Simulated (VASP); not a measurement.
# NbTe (P-6m2) in VASP: settings compared, part 2 of 3

VASP 6.6.1. The steps go on from the part before.

## (4) Equation of state, PBE, 20.62 Å³/atom (volume scaled by 0.94)

Input file INCAR:

```
PREC = Accurate
ENCUT = 520
EDIFF = 1E-7
ISMEAR = -1
SIGMA = 0.05
LREAL = F
LASPH = T
NELM = 60
ALGO = Normal
ISIF = 2
LWAVE = F
LCHARG = F
GGA = PE
NBANDS = 16
```

Input file KPOINTS:

```
Automatic mesh
0
Gamma
  8 8 7
```

Input file POSCAR:

```
NbTe
1.0
    3.6273822700      0.0000000000      0.0000000000
   -1.8136911350      3.1414051951      0.0000000000
    0.0000000000      0.0000000000      3.6187977783
Te Nb
1 1
Direct
    0.6666666667      0.3333333333      0.0000000000
    0.0000000000      0.0000000000      0.5000000000
```

Potentials or basis: VASP PAW PBE potentials, release 64 (Te, Nb_sv).

On the command line:

```sh
> cat potpaw_PBE.64/Te/POTCAR potpaw_PBE.64/Nb_sv/POTCAR > POTCAR
> mpirun -np 1 vasp_std > vasp.out
```

OUTCAR:

```text
PREC = Accurate
   ENCUT = 520
   EDIFF = 1E-7
   ISMEAR = -1
   LREAL = F
   LASPH = T
   NELM = 60
   ISIF = 2
   GGA = PE

 Found     40 irreducible k-points:

 Following reciprocal coordinates:
            Coordinates               Weight
  0.000000  0.000000  0.000000      1.000000
  0.125000  0.000000  0.000000      6.000000
  0.250000  0.000000  0.000000      6.000000
  0.375000  0.000000  0.000000      6.000000
  0.500000  0.000000  0.000000      3.000000
  0.125000  0.125000  0.000000      6.000000
   k-points           NKPTS =     40   k-points in BZ     NKDIM =     40   number of bands    NBANDS=     16
   number of dos      NEDOS =    301   number of ions     NIONS =      2
   total plane-waves  NPLWV =  21952
   dimension x,y,z NGX =    28 NGY =   28 NGZ =   28
   dimension x,y,z NGXF=    56 NGYF=   56 NGZF=   56
   ions per type =               1   1
   NGX,Y,Z   is equivalent  to a cutoff of  12.83, 12.83, 12.86 a.u.
   NGXF,Y,Z  is equivalent  to a cutoff of  25.67, 25.67, 25.73 a.u.
 SYSTEM =  unknown system
   PREC   = accura    normal or accurate (medium, high low for compatibility)
   ISTART =      0    job   : 0-new  1-cont  2-samecut
   ICHARG =      2    charge: 1-file 2-atom 10-const
   ISPIN  =      1    spin polarized calculation?
   LNONCOLLINEAR =      F non collinear calculations
[... 56 lines left out ...]
 cond. band min:      11.9883527173   @ k =   0.1250   0.0000   0.2857
 fundamental gap:      0.0849443906
 Fermi energy:        11.9586834261

 k-point     1 :       0.0000    0.0000    0.0000
  band No.  band energies     occupation
      1     -43.5548      2.00000
      2     -19.7810      2.00000
      3     -19.5702      2.00000
      4     -19.5702      2.00000
      5      -2.6973      2.00000
      6       8.6315      2.00000
[... 91 lines left out ...]
      3     -19.6374      2.00000
      4     -19.5894      2.00000
      5      -2.1007      2.00000
      6       6.8375      2.00000
[... 8 lines left out ...]
     15      18.1261      0.00000
     16      20.7969      0.00000

 [... further k-points ...]

------------------------ aborting loop because EDIFF is reached ----------------------------------------

  FORCE on cell =-STRESS in cart. coord.  units (eV):
  Direction    XX          YY          ZZ          XY          YZ          ZX
  --------------------------------------------------------------------------------------
  -------------------------------------------------------------------------------------
  Total        1.6945440      1.6945440      2.4700406      0.0000000      0.0000000      0.0000000
  in kB       65.8387875     65.8387876     95.9694648      0.0000000      0.0000000      0.0000000
  external PRESSURE =      75.8823466 kB  Pullay stress =       0.0000000 kB

 VOLUME and BASIS-vectors are now :
 -----------------------------------------------------------------------------
  energy-cutoff  :      520.00
  volume of cell :       41.24
      direct lattice vectors                 reciprocal lattice vectors
     3.627382270  0.000000000  0.000000000     0.275680898  0.159164440  0.000000000
    -1.813691135  3.141405195  0.000000000     0.000000000  0.318328881  0.000000000
     0.000000000  0.000000000  3.618797778     0.000000000  0.000000000  0.276334866

 POSITION                                       TOTAL-FORCE (eV/Angst)
 -----------------------------------------------------------------------------------
      1.81369      1.04714      0.00000        -0.000000      0.000000      0.000000
      0.00000      0.00000      1.80940         0.000000     -0.000000      0.000000
 -----------------------------------------------------------------------------------
    total drift:                               -0.000000      0.000000      0.000000

  FREE ENERGIE OF THE ION-ELECTRON SYSTEM (eV)
  ---------------------------------------------------
  free  energy   TOTEN  =       -13.5881880154 eV

  energy  without entropy=      -13.5778641943  energy(sigma->0) =      -13.58302610
```

stdout:

```text
POSCAR found type information on POSCAR TeNb
 POSCAR found :  2 types and       2 ions
 scaLAPACK will be used
 LDA part: xc-table for (Slater+PW92), standard interpolation
 POSCAR, INCAR and KPOINTS ok, starting setup
 FFT: planning ... GRIDC
 FFT: planning ... GRID_SOFT
 FFT: planning ... GRID
 WAVECAR not read
 entering main loop
```

It took 30 s on 1 thread of Intel Xeon Platinum 8259CL at 2.50GHz (Skylake/Cascade Lake), shared host; peak memory 0.17 GiB.

What came out:

- Free energy: -13.5882 eV
- Pressure: 7.6 GPa
- Band gap on the k mesh: none (metal or under the smearing width)

## (5) Equation of state, PBE, 21.06 Å³/atom (volume scaled by 0.96)

Input file INCAR:

```
ALGO = Normal
EDIFF = 1E-7
ENCUT = 520
GGA = PE
ISIF = 2
ISMEAR = -1
LASPH = True
LCHARG = False
LREAL = False
LWAVE = False
NBANDS = 16
NELM = 80
PREC = Accurate
SIGMA = 0.05
```

Input file KPOINTS:

```
k-points
0
Gamma
  8 8 7
```

Input file POSCAR:

```
NbTe
1.0
    3.6529280573      0.0000000000      0.0000000000
   -1.8264640286      3.1635284958      0.0000000000
    0.0000000000      0.0000000000      3.6442831093
Te Nb
1 1
Direct
    0.6666666667      0.3333333333      0.0000000000
    0.0000000000      0.0000000000      0.5000000000
```

On the command line:

```sh
> cat potpaw_PBE.64/Te/POTCAR potpaw_PBE.64/Nb_sv/POTCAR > POTCAR
> mpirun -np 1 vasp_std > vasp.out
```

It took 26 s on 1 thread of Intel Xeon Platinum 8259CL at 2.50GHz (Skylake/Cascade Lake), shared host; peak memory 0.17 GiB.

Results (log left out):

* Free energy: -13.6212 eV
* Pressure: 4.4 GPa
* Band gap on the k mesh: none (metal or under the smearing width)

## (6) Equation of state, PBE, 21.50 Å³/atom (volume scaled by 0.98)

Input file INCAR:

```
SYSTEM = NbTe
ALGO = Normal
EDIFF = 1E-7
ENCUT = 520
GGA = PE
ISIF = 2
ISMEAR = -1
LASPH = .TRUE.
LCHARG = .FALSE.
LREAL = .FALSE.
LWAVE = .FALSE.
NBANDS = 16
NELM = 100
PREC = Accurate
SIGMA = 0.05
```

Input file KPOINTS:

```
k-points
0
G
  8 8 7
  0 0 0
```

Input file POSCAR:

```
NbTe
1.0
    3.6781214607      0.0000000000      0.0000000000
   -1.8390607303      3.1853466232      0.0000000000
    0.0000000000      0.0000000000      3.6694168905
Te Nb
1 1
Direct
    0.6666666667      0.3333333333      0.0000000000
    0.0000000000      0.0000000000      0.5000000000
```

Potentials or basis: VASP PAW PBE potentials, release 64 (Te, Nb_sv).

On the command line:

```sh
> cat potpaw_PBE.64/Te/POTCAR potpaw_PBE.64/Nb_sv/POTCAR > POTCAR
> mpirun -np 1 vasp_std > vasp.out
```

It took 28 s on 1 thread of Intel Xeon Platinum 8259CL at 2.50GHz (Skylake/Cascade Lake), shared host; peak memory 0.17 GiB.

Results (log left out):

| Item | Value |
| --- | --- |
| Free energy | -13.6380 eV |
| Pressure | 1.7 GPa |
| Band gap on the k mesh | none (metal or under the smearing width) |

## (7) Equation of state, PBE, 22.37 Å³/atom (volume scaled by 1.02)

Input file INCAR:

```
PREC     = Accurate       # precision mode
ENCUT    = 520            # plane-wave cutoff, eV
EDIFF    = 1E-7           # SCF threshold, eV
ISMEAR   = -1             # smearing method
SIGMA    = 0.05           # smearing width, eV
LREAL    = F              # projectors in reciprocal space
LASPH    = T              # aspherical terms in the spheres
NELM     = 80             # most SCF steps
ALGO     = Normal         # electronic algorithm
ISIF     = 2              # what is computed and relaxed
LWAVE    = F              # write WAVECAR
LCHARG   = F              # write CHGCAR
GGA      = PE             # functional
NBANDS   = 16             # bands
```

Input file KPOINTS:

```
Automatic mesh
0
Gamma
  8 8 7
```

Input file POSCAR:

```
NbTe
1.0
    3.7274981105      0.0000000000      0.0000000000
   -1.8637490552      3.2281080563      0.0000000000
    0.0000000000      0.0000000000      3.7186766865
Te Nb
1 1
Direct
    0.6666666667      0.3333333333      0.0000000000
    0.0000000000      0.0000000000      0.5000000000
```

On the command line:

```sh
> cat potpaw_PBE.64/Te/POTCAR potpaw_PBE.64/Nb_sv/POTCAR > POTCAR
> mpirun -np 1 vasp_std > vasp.out
```

Run time: 28 s. Hardware: 1 thread of Intel Xeon Platinum 8259CL at 2.50GHz (Skylake/Cascade Lake), shared host; peak memory 0.17 GiB.

The run converged. Its results:

```yaml
Free_energy: -13.6298 eV
Pressure: -3.1 GPa
Band_gap_on_the_k_mesh: none (metal or under the smearing width)
```

## (8) Equation of state, PBE, 22.81 Å³/atom (volume scaled by 1.04)

Input file INCAR:

```
ALGO = Normal ; EDIFF = 1E-7
ENCUT = 520 ; GGA = PE
ISIF = 2 ; ISMEAR = -1
LASPH = True ; LCHARG = False
LREAL = False ; LWAVE = False
NBANDS = 16 ; NELM = 80
PREC = Accurate ; SIGMA = 0.05
```

Input file KPOINTS:

```
k-points
0
Gamma
  8 8 7
```

Input file POSCAR:

```
NbTe
1.0
    3.7517033219      0.0000000000      0.0000000000
   -1.8758516609      3.2490703843      0.0000000000
    0.0000000000      0.0000000000      3.7428246143
Te Nb
1 1
Direct
    0.6666666667      0.3333333333      0.0000000000
    0.0000000000      0.0000000000      0.5000000000
```

On the command line:

```sh
> cat potpaw_PBE.64/Te/POTCAR potpaw_PBE.64/Nb_sv/POTCAR > POTCAR
> mpirun -np 1 vasp_std > vasp.out
```

It took 32 s on 1 thread of Intel Xeon Platinum 8259CL at 2.50GHz (Skylake/Cascade Lake), shared host; peak memory 0.17 GiB.

It converged, with:

- Free energy: -13.6076 eV
- Pressure: -5.1 GPa
- Band gap on the k mesh: none (metal or under the smearing width)

## (9) Equation of state, PBE, 23.25 Å³/atom (volume scaled by 1.06)

Input file INCAR:

```
SYSTEM = NbTe
  ALGO = Normal
  EDIFF = 1E-7
  ENCUT = 520
  GGA = PE
  ISIF = 2
  ISMEAR = -1
  LASPH = .TRUE.
  LCHARG = .FALSE.
  LREAL = .FALSE.
  LWAVE = .FALSE.
  NBANDS = 16
  NELM = 60
  PREC = Accurate
  SIGMA = 0.05
```

Input file KPOINTS:

```
k-points
0
G
  8 8 7
  0 0 0
```

Input file POSCAR:

```
NbTe
1.0
    3.7756001657      0.0000000000      0.0000000000
   -1.8878000828      3.2697656581      0.0000000000
    0.0000000000      0.0000000000      3.7666649043
Te Nb
1 1
Direct
    0.6666666667      0.3333333333      0.0000000000
    0.0000000000      0.0000000000      0.5000000000
```

Potentials or basis: VASP PAW PBE potentials, release 64 (Te, Nb_sv).

On the command line:

```sh
> cat potpaw_PBE.64/Te/POTCAR potpaw_PBE.64/Nb_sv/POTCAR > POTCAR
> mpirun -np 1 vasp_std > vasp.out
```

Run time: 41 s. Hardware: 1 thread of Intel Xeon Platinum 8259CL at 2.50GHz (Skylake/Cascade Lake), shared host; peak memory 0.17 GiB.

The run converged. Its results:

| Item | Value |
| --- | --- |
| Free energy | -13.5752 eV |
| Pressure | -6.8 GPa |
| Band gap on the k mesh | none (metal or under the smearing width) |

## (10) Equation of state, PBE

This step only gathers the single runs of the series.

Results:

```yaml
Equilibrium_volume: 21.79 Å³/atom
Bulk_modulus_at_fixed_shape_and_positions: 122 GPa
Pressure_derivative_of_the_bulk_modulus: 4.7
```

Energy against volume, from the lowest point:
```
volume (Å³/atom)  energy (meV/atom)
          20.618              26.09
          21.057               9.57
          21.496               1.16
          21.934               0.00
          22.373               5.30
          22.812              16.38
          23.250              32.59
```

Caveat: the cell was scaled at fixed shape and fractional positions, which overstates the stiffness of a crystal with free parameters, most of all of layers and chains. The run has no spin-orbit coupling, so splittings on Te are missing.

## (11) Single point, PBEsol

Input file INCAR:

```
PREC = Accurate
ENCUT = 520
EDIFF = 1E-7
ISMEAR = -1
SIGMA = 0.05
LREAL = False
LASPH = True
NELM = 80
ALGO = Normal
ISIF = 2
LWAVE = False
LCHARG = False
GGA = PS
NBANDS = 16
```

Input file KPOINTS:

```
regular mesh
0
Gamma
  8 8 7
```

Input file POSCAR:

```
NbTe
1.0
    3.7029743866      0.0000000000      0.0000000000
   -1.8514871933      3.2068698884      0.0000000000
    0.0000000000      0.0000000000      3.6942110000
Te Nb
1 1
Direct
    0.6666666667      0.3333333333      0.0000000000
    0.0000000000      0.0000000000      0.5000000000
```

Potentials or basis: VASP PAW PBE potentials, release 64 (Te, Nb_sv).

On the command line:

```sh
> cat potpaw_PBE.64/Te/POTCAR potpaw_PBE.64/Nb_sv/POTCAR > POTCAR
> mpirun -np 1 vasp_std > vasp.out
```

OUTCAR:

```text
PREC = Accurate
   ENCUT = 520
   EDIFF = 1E-7
   ISMEAR = -1
   LREAL = False
   LASPH = True
   NELM = 80
   ISIF = 2
   GGA = PS

 ion  position               nearest neighbor table
   1  0.667  0.333  0.000-   2 2.83   2 2.83   2 2.83   2 2.83   2 2.83   2 2.83
   2  0.000  0.000  0.500-   1 2.83   1 2.83   1 2.83   1 2.83   1 2.83   1 2.83

  LATTYP: Found a hexagonal cell.
 ALAT       =     3.7029743866
 C/A-ratio  =     0.9976334196

  Lattice vectors:

[... 642 lines left out ...]
 [... further k-points ...]

------------------------ aborting loop because EDIFF is reached ----------------------------------------

  FORCE on cell =-STRESS in cart. coord.  units (eV):
  Direction    XX          YY          ZZ          XY          YZ          ZX
  --------------------------------------------------------------------------------------
  -------------------------------------------------------------------------------------
  Total       -1.4576474     -1.4576474     -1.4661870      0.0000000      0.0000000      0.0000000
  in kB      -53.2364767    -53.2364767    -53.5483640      0.0000000      0.0000000      0.0000000
  external PRESSURE =     -53.3404391 kB  Pullay stress =       0.0000000 kB

 VOLUME and BASIS-vectors are now :
 -----------------------------------------------------------------------------
  energy-cutoff  :      520.00
  volume of cell :       43.87
      direct lattice vectors                 reciprocal lattice vectors
     3.702974387  0.000000000  0.000000000     0.270053178  0.155915275  0.000000000
    -1.851487193  3.206869888  0.000000000     0.000000000  0.311830550  0.000000000
     0.000000000  0.000000000  3.694211000     0.000000000  0.000000000  0.270693796

 POSITION                                       TOTAL-FORCE (eV/Angst)
 -----------------------------------------------------------------------------------
      1.85149      1.06896      0.00000         0.000000      0.000000      0.000000
      0.00000      0.00000      1.84711        -0.000000     -0.000000      0.000000
 -----------------------------------------------------------------------------------
    total drift:                               -0.000000      0.000000      0.000000

  FREE ENERGIE OF THE ION-ELECTRON SYSTEM (eV)
  ---------------------------------------------------
  free  energy   TOTEN  =       -14.8707756631 eV

  energy  without entropy=      -14.8593508726  energy(sigma->0) =      -14.86506327
```

stdout:

```text
POSCAR found type information on POSCAR TeNb
 POSCAR found :  2 types and       2 ions
 scaLAPACK will be used
 -----------------------------------------------------------------------------
|                                                                             |
|                                                                             |
|     You enforced a specific xc type in the INCAR file but a different       |
|     I HOPE YOU KNOW WHAT YOU ARE DOING!                                     |
|                                                                             |
 -----------------------------------------------------------------------------

 LDA part: xc-table for (Slater+PW92), standard interpolation
 POSCAR, INCAR and KPOINTS ok, starting setup
 FFT: planning ... GRIDC
 FFT: planning ... GRID_SOFT
 FFT: planning ... GRID
 WAVECAR not read
 entering main loop
```

It took 20 s on 1 thread of AMD EPYC 7R43 (Zen 3), shared host; peak memory 0.14 GiB.

What came out:

```
Free energy            : -14.8708 eV
Pressure               : -5.3 GPa
Band gap on the k mesh : none (metal or under the smearing width)
```

Caveat: the PAW data sets were made with another functional, which shifts forces and pressure a little. The run has no spin-orbit coupling, so splittings on Te are missing.

[end of part 2 of 3]
